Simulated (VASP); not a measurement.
# YNiI: a set of VASP runs, part 4 of 5

Several runs on YNiI, each with its own level, job or cell. The cell is invented: other elements were put on sites of a known structure type. It may not be a known or stable phase.

VASP 6.6.1, plane waves and PAW; the level of theory is named at each step.

So far, pressure (GPa): step 2 (rough relaxation of the start cell) -0.0751; step 3 (second relaxation) -0.147; step 4 (reference run) -0.0516.

### 6. Relaxing cell and atoms (LDA + U, atoms displaced, through ASE) (continued)

Level of this step: LDA, DFT+U (Ni d 8 eV, Y d 7 eV), spin-polarised from a ferromagnetic start (one magnetic atom a cell); plane waves and PAW (Y_sv, Ni, I); invented cell (VASP).

The steps of the relaxation (22 of 60):

| step | energy less that of the first step (eV) | largest force (eV/Å) | pressure (GPa) | volume (Å³) |
| --- | --- | --- | --- | --- |
| 1 | 0.0000 | 0.9438 | -1.17 | 64.30 |
| 4 | -0.1328 | 0.2108 | -0.24 | 63.05 |
| 7 | -0.1636 | 0.1754 | 0.25 | 63.39 |
| 9 | -0.1653 | 0.0650 | -0.41 | 63.99 |
| 12 | -0.1660 | 0.0238 | 0.11 | 63.64 |
| 15 | -0.1660 | 0.0230 | 0.00 | 63.65 |
| 18 | -0.1661 | 0.0267 | 0.04 | 63.66 |
| 21 | -0.1664 | 0.0376 | -0.19 | 63.89 |
| 23 | -0.1664 | 0.0542 | -0.37 | 64.04 |
| 26 | -0.1666 | 0.0600 | -0.39 | 64.07 |
| 29 | -0.1681 | 0.1121 | -0.48 | 64.27 |
| 32 | -0.2550 | 0.5109 | 0.40 | 65.69 |
| 35 | -0.2864 | 0.5435 | 1.80 | 66.34 |
| 38 | -0.3627 | 0.4216 | -0.69 | 68.17 |
| 40 | -0.3933 | 0.3794 | 0.28 | 67.69 |
| 43 | -0.4376 | 0.1932 | 0.39 | 68.44 |
| 46 | -0.4474 | 0.0855 | 0.00 | 69.01 |
| 49 | -0.4500 | 0.0304 | 0.05 | 69.23 |
| 52 | -0.4504 | 0.0118 | -0.04 | 69.27 |
| 54 | -0.4504 | 0.0146 | -0.12 | 69.42 |
| 57 | -0.4505 | 0.0069 | -0.08 | 69.33 |
| 60 | -0.4505 | 0.0060 | 0.02 | 69.27 |

| cell as run | before | after | change |
| --- | --- | --- | --- |
| a (Å) | 4.370 | 3.959 | -9.4 % |
| b (Å) | 4.370 | 3.959 | -9.4 % |
| c (Å) | 3.888 | 5.105 | +31.3 % |
| α (°) | 90.00 | 90.04 | +0.0 % |
| γ (°) | 120.00 | 120.05 | +0.0 % |
| volume (Å³/atom) | 21.43 | 23.09 | +7.7 % |

The atoms that moved most (Å, as changes of fractional coordinates times the final cell):

| atom | dx | dy | dz | length |
| --- | --- | --- | --- | --- |
| Ni2 | 0.017 | 0.026 | -0.631 | 0.632 |
| I3 | -0.050 | -0.071 | 0.375 | 0.385 |
| Y1 | 0.033 | 0.045 | 0.256 | 0.262 |

Final coordinates:

```xyz
3
Lattice="3.9594 -0.0022 0.0030 -1.9806 3.4285 -0.0032 -0.0033 -0.0009 5.1048" Properties=species:S:1:pos:R:3 pbc="T T T"
Y    -1.9362    3.4643    5.3227
Ni    0.0450    2.3214    1.8304
I     2.0221    1.1794    2.8993
```

This step gave:

```yaml
irreducible_k_points: 63
symmetry_operations: 1
free_energy_toten: -10.88 eV
fermi_energy: 7.497 eV
pressure: 0.01786 GPa
valence_top_at_k: 0, 0, 0.4
conduction_bottom_at_k: 0, -0.4, 0.2
least_direct_gap_at_k: 0.4, 0.4, 0
scf_cycles_over_all_ionic_steps: 435
gap_on_the_k_mesh: 0.4291 eV
least_direct_gap_on_the_k_mesh: 0.9488 eV
```

It ends with a largest force of 0.006 eV/Å and a pressure of 0.02 GPa.

### 7. Full relaxation (PBE + U, through ASE)

This step: PBE, DFT+U (Ni d 8 eV, Y d 5 eV), spin-polarised from a ferromagnetic start (one magnetic atom a cell); plane waves and PAW (Y_sv, Ni, I); invented cell (VASP 6.6.1).

Properties are meant for the cell that this level of theory prefers, so cell and atoms are relaxed first (ISIF = 3) until forces and stress are small; EDIFFG sets the threshold.

File run.py:

```python
import numpy as np
from ase.calculators.vasp import Vasp
from ase.io import read

atoms = read('YNiI.cif')

calc = Vasp(
    xc='pbe',
    pp='PBE',
    prec='Accurate',
    encut=400,
    ediff=1e-06,
    nelm=100,
    ismear=0,
    sigma=0.05,
    lreal=False,
    algo='Normal',
    nbands=21,
    ispin=2,
    ldau=True,
    ldautype=2,
    ldaul=[2, 2, -1],
    ldauu=[5.0, 8.0, 0.0],
    ldauj=[0.0, 0.0, 0.0],
    ldauprint=1,
    lasph=True,
    lmaxmix=4,
    lorbit=11,
    lwave=False,
    lcharg=False,
    ibrion=2,
    nsw=60,
    isif=3,
    ediffg=-0.01,
    pp_version='64',
    setups={'Y': '_sv', 'Ni': '', 'I': ''},
    kpts=(5, 5, 5),
    gamma=True,
    txt='vasp.out',
    magmom=[0.0, 1.0, 0.0],
)
atoms.calc = calc

print("energy (eV):", round(atoms.get_potential_energy(), 6))
print("Fermi level (eV):", round(calc.get_fermi_level(), 4))
print("forces (eV/A):")
print(np.round(atoms.get_forces(), 4))
print("stress (GPa, Voigt, tension positive):", np.round(atoms.get_stress() * 160.21766, 3))
print("magnetic moment (muB):", round(atoms.get_magnetic_moment(), 3))
print("cell (A, degrees):", np.round(atoms.cell.cellpar(), 4))
print("volume (A^3):", round(atoms.get_volume(), 4))
print("positions:")
print(np.round(atoms.get_scaled_positions(), 5))
```

File YNiI.cif:

```cif
data_YNiI
_cell_length_a 4.36991156
_cell_length_b 4.36991156
_cell_length_c 3.88821434
_cell_angle_alpha 90.00000000
_cell_angle_beta 90.00000000
_cell_angle_gamma 120.00000000
_space_group_name_H-M_alt 'P-6m2'
_space_group_name_Hall 'P -6 2'
_space_group_IT_number 187
loop_
_space_group_symop_operation_xyz
'x,y,z'
'-x+y,-x,-z'
'-y,x-y,z'
'x,y,-z'
'-x+y,-x,z'
'-y,x-y,-z'
'-y,-x,-z'
'x,x-y,z'
'-x+y,y,-z'
'-y,-x,z'
'x,x-y,-z'
'-x+y,y,z'
loop_
_atom_site_label
_atom_site_type_symbol
_atom_site_symmetry_multiplicity
_atom_site_Wyckoff_symbol
_atom_site_fract_x
_atom_site_fract_y
_atom_site_fract_z
_atom_site_occupancy
Y1 Y 1 a 0.0000000000 0.0000000000 0.0000000000 1
Ni1 Ni 1 d 0.3333333333 0.6666666667 0.5000000000 1
I1 I 1 f 0.6666666667 0.3333333333 0.5000000000 1
```

The projector-augmented-wave data sets are Y_sv, Ni and I (PBE family, release 64).

Command:

```
$ export ASE_VASP_COMMAND="mpirun -np 1 vasp_std"
$ python run.py
```

The program printed:

```text
energy (eV): -7.946252
Fermi level (eV): 8.0595
forces (eV/A):
[[-0.  0. -0.]
 [-0. -0.  0.]
 [ 0.  0. -0.]]
stress (GPa, Voigt, tension positive): [-0.032 -0.032 -0.051 -0.    -0.    -0.   ]
magnetic moment (muB): -0.0
cell (A, degrees): [  4.238    4.238    4.3158  90.      90.     120.    ]
volume (A^3): 67.1295
positions:
[[0.      0.      0.     ]
 [0.33333 0.66667 0.5    ]
 [0.66667 0.33333 0.5    ]]
```

The job ended after 2.4 min (1 MPI rank of Intel Xeon 6975P-C (Granite Rapids), shared host; peak memory 0.21 GiB).

ASE turned this into the INCAR:

```
ENCUT = 400.000000
SIGMA = 0.050000
EDIFF = 1.00e-06
EDIFFG = -1.00e-02
ALGO = Normal
GGA = PE
PREC = Accurate
IBRION = 2
ISIF = 3
ISMEAR = 0
ISPIN = 2
LDAUPRINT = 1
LDAUTYPE = 2
LMAXMIX = 4
LORBIT = 11
NBANDS = 21
NELM = 100
NSW = 60
LDAUL = 2 2 -1
MAGMOM = 1*0.0000 1*1.0000 1*0.0000
LDAUU = 5.0 8.0 0.0
LDAUJ = 0.0 0.0 0.0
LASPH = .TRUE.
LCHARG = .FALSE.
LDAU = .TRUE.
LWAVE = .FALSE.
LREAL = .FALSE.
```

ASE turned this into the KPOINTS:

```
KPOINTS created by Atomic Simulation Environment
0
Gamma
5 5 5
0 0 0
```

VASP's own log, vasp.out:

```text
[... set-up lines as in an earlier step ...]
 entering main loop
       N       E                     dE             d eps       ncg     rms          rms(c)
DAV:   1     0.150610695731E+03    0.15061E+03   -0.11203E+04  1260   0.112E+03
DAV:   2     0.927055283190E+00   -0.14968E+03   -0.14446E+03  1320   0.276E+02
DAV:   3    -0.873635976266E+01   -0.96634E+01   -0.95508E+01  1530   0.744E+01
DAV:   4    -0.909987940293E+01   -0.36352E+00   -0.36196E+00  1872   0.117E+01
DAV:   5    -0.910405971652E+01   -0.41803E-02   -0.41796E-02  1547   0.127E+00    0.250E+01
DAV:   6    -0.864020780215E+01    0.46385E+00   -0.10120E+01  1716   0.455E+01    0.203E+01
DAV:   7    -0.838567781634E+01    0.25453E+00   -0.13248E+01  1537   0.424E+01    0.136E+01
DAV:   8    -0.785215875716E+01    0.53352E+00   -0.28892E+00  1950   0.229E+01    0.363E+00
DAV:   9    -0.787981793139E+01   -0.27659E-01   -0.24539E-01  1517   0.335E+00    0.273E+00
DAV:  10    -0.788505058819E+01   -0.52327E-02   -0.15366E-02  1676   0.996E-01    0.893E-01
DAV:  11    -0.788515537814E+01   -0.10479E-03   -0.43842E-03  1772   0.491E-01    0.317E-01
DAV:  12    -0.788510197141E+01    0.53407E-04   -0.89129E-04  1592   0.312E-01    0.124E-01
DAV:  13    -0.788513606442E+01   -0.34093E-04   -0.59348E-05  1733   0.646E-02    0.438E-02
DAV:  14    -0.788513707538E+01   -0.10110E-05   -0.77682E-06  1745   0.234E-02    0.165E-02
DAV:  15    -0.788513624341E+01    0.83197E-06   -0.34166E-06  1443   0.192E-02
   1 F= -.78851362E+01 E0= -.78846090E+01  d E =-.788514E+01  mag=    -0.0000
 curvature:   0.00 expect dE= 0.000E+00 dE for cont linesearch  0.000E+00
 trial: gam= 0.00000 g(F)=  0.563E-47 g(S)=  0.556E-01 ort = 0.000E+00 (trialstep = 0.100E+01)
 search vector abs. value=  0.556E-01
 bond charge predicted
       N       E                     dE             d eps       ncg     rms          rms(c)
DAV:   1    -0.872861783208E+01   -0.84348E+00   -0.12991E+01  1520   0.390E+01    0.796E+00
DAV:   2    -0.923630660592E+01   -0.50769E+00   -0.18449E+01  1420   0.527E+01    0.115E+01
DAV:   3    -0.799989732754E+01    0.12364E+01   -0.12778E+01  1612   0.366E+01    0.330E+00
DAV:   4    -0.790661399516E+01    0.93283E-01   -0.59768E-01  1942   0.752E+00    0.147E+00
DAV:   5    -0.791066079635E+01   -0.40468E-02   -0.20467E-02  1432   0.116E+00    0.104E+00
DAV:   6    -0.790899914857E+01    0.16616E-02   -0.12677E-02  2044   0.103E+00    0.438E-01
DAV:   7    -0.790891832738E+01    0.80821E-04   -0.74617E-03  2094   0.719E-01    0.132E-01
DAV:   8    -0.790896787420E+01   -0.49547E-04   -0.53831E-04  1454   0.186E-01    0.354E-02
DAV:   9    -0.790896939258E+01   -0.15184E-05   -0.21629E-05  1873   0.345E-02    0.267E-02
DAV:  10    -0.790896944731E+01   -0.54734E-07   -0.26352E-06  1331   0.166E-02
   2 F= -.79089694E+01 E0= -.79071949E+01  d E =-.238332E-01  mag=    -0.0006
[...]
3 F= -.79090689E+01 E0= -.79074503E+01  d E =-.239326E-01  mag=    -0.0081
[...]
4 F= -.79178493E+01 E0= -.79168128E+01  d E =-.878040E-02  mag=    -0.1102
[...]
5 F= -.79358496E+01 E0= -.79346211E+01  d E =-.267808E-01  mag=    -0.0814
[...]
6 F= -.79287781E+01 E0= -.79279919E+01  d E =-.197093E-01  mag=    -0.0001
[...]
7 F= -.79421078E+01 E0= -.79414197E+01  d E =-.330390E-01  mag=     0.0000
[...]
8 F= -.79464523E+01 E0= -.79459491E+01  d E =-.434450E-02  mag=    -0.0000
 trial-energy change:   -0.004344  1 .order   -0.004437   -0.007188   -0.001686
 step:   0.9912(harm=  0.9557)  dis= 0.00000  next Energy=    -7.946748 (dE=-0.464E-02)
 bond charge predicted
       N       E                     dE             d eps       ncg     rms          rms(c)
DAV:   1    -0.795928697152E+01   -0.12835E-01   -0.26122E-01  1410   0.491E+00    0.979E-01
DAV:   2    -0.796893150627E+01   -0.96445E-02   -0.31938E-01  1445   0.694E+00    0.126E+00
DAV:   3    -0.794776228929E+01    0.21169E-01   -0.14925E-01  1400   0.475E+00    0.250E-01
DAV:   4    -0.794675533780E+01    0.10070E-02   -0.63974E-03  1896   0.548E-01    0.161E-01
DAV:   5    -0.794675639122E+01   -0.10534E-05   -0.20653E-04  1510   0.983E-02    0.130E-01
DAV:   6    -0.794675548666E+01    0.90456E-06   -0.53343E-05  1896   0.664E-02    0.602E-02
DAV:   7    -0.794675911606E+01   -0.36294E-05   -0.48042E-05  2062   0.557E-02    0.140E-02
DAV:   8    -0.794675979067E+01   -0.67461E-06   -0.67048E-06  1478   0.196E-02
   9 F= -.79467598E+01 E0= -.79462524E+01  d E =-.465195E-02  mag=     0.0000
 curvature:  -1.32 expect dE=-0.176E-04 dE for cont linesearch -0.781E-05
 trial: gam=-0.03725 g(F)=  0.152E-45 g(S)=  0.133E-04 ort = 0.406E-03 (trialstep = 0.783E+00)
 search vector abs. value=  0.218E-04
 reached required accuracy - stopping structural energy minimisation
```

OUTCAR, selected parts (step 7):

```text
   NELECT =      28.0000    total number of electrons

atom =   1  type =  1  l = 2

 onsite density matrix

spin component  1

  0.0806 -0.0000 -0.0000 -0.0000  0.0000
 -0.0000  0.0617 -0.0000  0.0000 -0.0000
 -0.0000 -0.0000  0.0797  0.0000 -0.0000
 -0.0000  0.0000  0.0000  0.0617 -0.0000
  0.0000 -0.0000 -0.0000 -0.0000  0.0806

spin component  2

 occupancies and eigenvectors

  o =  0.0617  v =  0.0000  0.0000  0.0000  0.0000  0.0000  0.0000 -0.1001 -0.0000  0.9950 -0.0000      0.0000  0.0000  0.0000  0.0000  0.0000  0.0000  0.0000  0.0000  0.0000  0.0000
  o =  0.0617  v =  0.0000  0.0000  0.0000  0.0000  0.0000  0.0000  0.9950 -0.0000  0.1001 -0.0000      0.0000  0.0000  0.0000  0.0000  0.0000  0.0000  0.0000  0.0000  0.0000  0.0000
  o =  0.0617  v = -0.0000  0.2372 -0.0000 -0.9715  0.0000  0.0000  0.0000  0.0000  0.0000  0.0000      0.0000  0.0000  0.0000  0.0000  0.0000  0.0000  0.0000  0.0000  0.0000  0.0000
  o =  0.0617  v = -0.0000 -0.9715  0.0000 -0.2372 -0.0000  0.0000  0.0000  0.0000  0.0000  0.0000      0.0000  0.0000  0.0000  0.0000  0.0000  0.0000  0.0000  0.0000  0.0000  0.0000
  o =  0.0797  v =  0.0000  0.0000  0.0000  0.0000  0.0000 -0.0000 -0.0000 -1.0000 -0.0000  0.0000      0.0000  0.0000  0.0000  0.0000  0.0000  0.0000  0.0000  0.0000  0.0000  0.0000
  o =  0.0797  v = -0.0000 -0.0000 -1.0000 -0.0000 -0.0000  0.0000  0.0000  0.0000  0.0000  0.0000      0.0000  0.0000  0.0000  0.0000  0.0000  0.0000  0.0000  0.0000  0.0000  0.0000
  o =  0.0806  v =  0.0000  0.0000  0.0000  0.0000  0.0000  0.8432 -0.0000 -0.0000 -0.0000 -0.5376      0.0000  0.0000  0.0000  0.0000  0.0000  0.0000  0.0000  0.0000  0.0000  0.0000
  o =  0.0806  v =  0.0000  0.0000  0.0000  0.0000  0.0000 -0.5376 -0.0000  0.0000 -0.0000 -0.8432      0.0000  0.0000  0.0000  0.0000  0.0000  0.0000  0.0000  0.0000  0.0000  0.0000
  o =  0.0806  v =  0.9587  0.0000 -0.0000 -0.0000 -0.2846  0.0000  0.0000  0.0000  0.0000  0.0000      0.0000  0.0000  0.0000  0.0000  0.0000  0.0000  0.0000  0.0000  0.0000  0.0000
  o =  0.0806  v = -0.2846  0.0000  0.0000 -0.0000 -0.9587  0.0000  0.0000  0.0000  0.0000  0.0000      0.0000  0.0000  0.0000  0.0000  0.0000  0.0000  0.0000  0.0000  0.0000  0.0000

atom =   2  type =  2  l = 2

 onsite density matrix

spin component  1

  0.9054  0.0000 -0.0000 -0.0000 -0.0000
  0.0000  0.9095 -0.0000  0.0000  0.0000
 -0.0000 -0.0000  0.9209  0.0000 -0.0000
 -0.0000  0.0000  0.0000  0.9095 -0.0000
 -0.0000  0.0000 -0.0000 -0.0000  0.9054

spin component  2

 occupancies and eigenvectors

  o =  0.9054  v =  0.0000  0.0000  0.0000  0.0000  0.0000 -0.6957 -0.0000 -0.0000 -0.0000 -0.7183      0.0000  0.0000  0.0000  0.0000  0.0000  0.0000  0.0000  0.0000  0.0000  0.0000
  o =  0.9054  v =  0.0000  0.0000  0.0000  0.0000  0.0000 -0.7183  0.0000 -0.0000 -0.0000  0.6957      0.0000  0.0000  0.0000  0.0000  0.0000  0.0000  0.0000  0.0000  0.0000  0.0000
  o =  0.9054  v = -0.0776  0.0000 -0.0000 -0.0000 -0.9970  0.0000  0.0000  0.0000  0.0000  0.0000      0.0000  0.0000  0.0000  0.0000  0.0000  0.0000  0.0000  0.0000  0.0000  0.0000
  o =  0.9054  v =  0.9970  0.0000  0.0000  0.0000 -0.0776  0.0000  0.0000  0.0000  0.0000  0.0000      0.0000  0.0000  0.0000  0.0000  0.0000  0.0000  0.0000  0.0000  0.0000  0.0000
  o =  0.9095  v =  0.0000  0.0000  0.0000  0.0000  0.0000 -0.0000 -0.8966 -0.0000  0.4429  0.0000      0.0000  0.0000  0.0000  0.0000  0.0000  0.0000  0.0000  0.0000  0.0000  0.0000
  o =  0.9095  v =  0.0000  0.0000  0.0000  0.0000  0.0000 -0.0000  0.4429  0.0000  0.8966 -0.0000      0.0000  0.0000  0.0000  0.0000  0.0000  0.0000  0.0000  0.0000  0.0000  0.0000
  o =  0.9095  v = -0.0000 -0.9747  0.0000  0.2236 -0.0000  0.0000  0.0000  0.0000  0.0000  0.0000      0.0000  0.0000  0.0000  0.0000  0.0000  0.0000  0.0000  0.0000  0.0000  0.0000
  o =  0.9095  v = -0.0000  0.2236 -0.0000  0.9747  0.0000  0.0000  0.0000  0.0000  0.0000  0.0000      0.0000  0.0000  0.0000  0.0000  0.0000  0.0000  0.0000  0.0000  0.0000  0.0000
  o =  0.9209  v = -0.0000  0.0000  1.0000 -0.0000 -0.0000  0.0000  0.0000  0.0000  0.0000  0.0000      0.0000  0.0000  0.0000  0.0000  0.0000  0.0000  0.0000  0.0000  0.0000  0.0000
  o =  0.9209  v =  0.0000  0.0000  0.0000  0.0000  0.0000 -0.0000 -0.0000  1.0000 -0.0000 -0.0000      0.0000  0.0000  0.0000  0.0000  0.0000  0.0000  0.0000  0.0000  0.0000  0.0000

 E-fermi :   8.0595

 spin component 1
 k-point     1 :       0.0000    0.0000    0.0000
  band No.  band energies     occupation
    ...
     11       4.8549      1.00000
     12       6.3279      1.00000
     13       6.3279      1.00000
     14       6.5942      1.00000
     15       7.4316      1.00000
     16      10.0401      0.00000
     17      10.0401      0.00000
     18      10.3921      0.00000
     19      10.3921      0.00000
     20      11.8635      0.00000
    ...

 k-point     2 :       0.2000   -0.0000    0.0000
  band No.  band energies     occupation
    ...
     11       5.0376      1.00000
     12       5.3339      1.00000
     13       5.8373      1.00000
     14       7.4283      1.00000
     15       7.8639      1.00000
     16       9.4797      0.00000
     17      10.2343      0.00000
     18      10.3157      0.00000
     19      10.5462      0.00000
     20      12.0619      0.00000
    ...

  Total        0.0135226      0.0135226      0.0214851      0.0000000      0.0000000      0.0000000
  in kB        0.3227433      0.3227433      0.5127844      0.0000000      0.0000000      0.0000000
  external PRESSURE =       0.3860904 kB  Pullay stress =       0.0000000 kB

 POSITION                                       TOTAL-FORCE (eV/Angst)
 -----------------------------------------------------------------------------------
     -0.00000      0.00000      0.00000        -0.000000      0.000000     -0.000000
     -0.00000      2.44679      2.15792        -0.000000     -0.000000      0.000000
      2.11899      1.22340      2.15792         0.000000      0.000000     -0.000000
 -----------------------------------------------------------------------------------
    total drift:                               -0.000001      0.000001     -0.000000

  FREE ENERGIE OF THE ION-ELECTRON SYSTEM (eV)
  ---------------------------------------------------
  free  energy   TOTEN  =        -7.9467597907 eV

  energy  without entropy=       -7.9457449544  energy(sigma->0) =       -7.94625237

 magnetization (x)
# of ion       s       p       d       f       tot
--------------------------------------------------
    1        0.000   0.000  -0.000  -0.000   0.000
    2       -0.000  -0.000  -0.000   0.000  -0.000
    3        0.000  -0.000  -0.000   0.000   0.000
--------------------------------------------------
tot          0.000   0.000  -0.000  -0.000   0.000

[... 6 parts as in an earlier step ...]

[... 16 further parts left out ...]
```

CONTCAR:

```
Y  Ni I
   1.00000000000000
     4.2379732359357858   -0.0000000000000000    0.0000000000000000
    -2.1189866179678920    3.6701924828789325   -0.0000000000000000
     0.0000000000000000   -0.0000000000000000    4.3158479065820732
  Y               Ni              I
     1     1     1
Direct
     0.0000000000000000    0.0000000000000000    0.0000000000000000
     0.3333333332999970    0.6666666667000030    0.5000000000000000
     0.6666666667000030    0.3333333332999970    0.5000000000000000
```

Relaxation path:

| step | energy less that of the first step (eV) | largest force (eV/Å) | pressure (GPa) | volume (Å³) |
| --- | --- | --- | --- | --- |
| 1 | 0.0000 | 0.0000 | 2.39 | 64.30 |
| 2 | -0.0238 | 0.0000 | -0.65 | 67.32 |
| 3 | -0.0239 | 0.0000 | -0.44 | 67.08 |
| 4 | -0.0327 | 0.0000 | -0.14 | 66.94 |
| 5 | -0.0507 | 0.0000 | 0.54 | 66.46 |
| 6 | -0.0436 | 0.0000 | 2.40 | 65.24 |
| 7 | -0.0570 | 0.0000 | 1.02 | 65.98 |
| 8 | -0.0613 | 0.0000 | 0.26 | 66.83 |
| 9 | -0.0616 | 0.0000 | 0.04 | 67.13 |

| conventional cell, symmetrised | before | after | change |
| --- | --- | --- | --- |
| a (Å) | 4.370 | 4.238 | -3.0 % |
| b (Å) | 4.370 | 4.238 | -3.0 % |
| c (Å) | 3.888 | 4.316 | +11.0 % |
| volume (Å³/atom) | 21.43 | 22.38 | +4.4 % |

The relaxed structure:

```xyz
3
Lattice="4.2380 0.0000 0.0000 -2.1190 3.6702 0.0000 0.0000 0.0000 4.3158" Properties=species:S:1:pos:R:3 pbc="T T T"
Y     0.0000    0.0000    0.0000
Ni    0.0000    2.4468    2.1579
I     2.1190    1.2234    2.1579
```

This step gave:

```
irreducible k-points            : 15
symmetry operations             : 12
free energy (TOTEN)             : -7.947 eV
energy at zero smearing         : -7.946 eV
Fermi energy                    : 8.059 eV
pressure                        : 0.03861 GPa
metallic                        : yes
SCF cycles over all ionic steps : 91
```

It ends with forces that vanish by symmetry and a pressure of 0.04 GPa.

[end of part 4 of 5]

[Lines on the potential files, build, host, timing and source positions are cut from VASP's logs without a mark.]

[Logs are printed without paths, hosts, clocks, repeated set-up lines and the standing remarks that a program may print on its own settings, such as how far it seeks lower states.]

[Hosts, paths, dates, database ids (printed as entryN), source tags and the programs' standing remarks are cut or masked in the printed files.]

[A measured line is paired with the nearest computed mode of its activity, which favours agreement.]

[In band tables of VASP the shares of atoms and orbitals are scaled to a sum of 1 inside the atoms' spheres.]
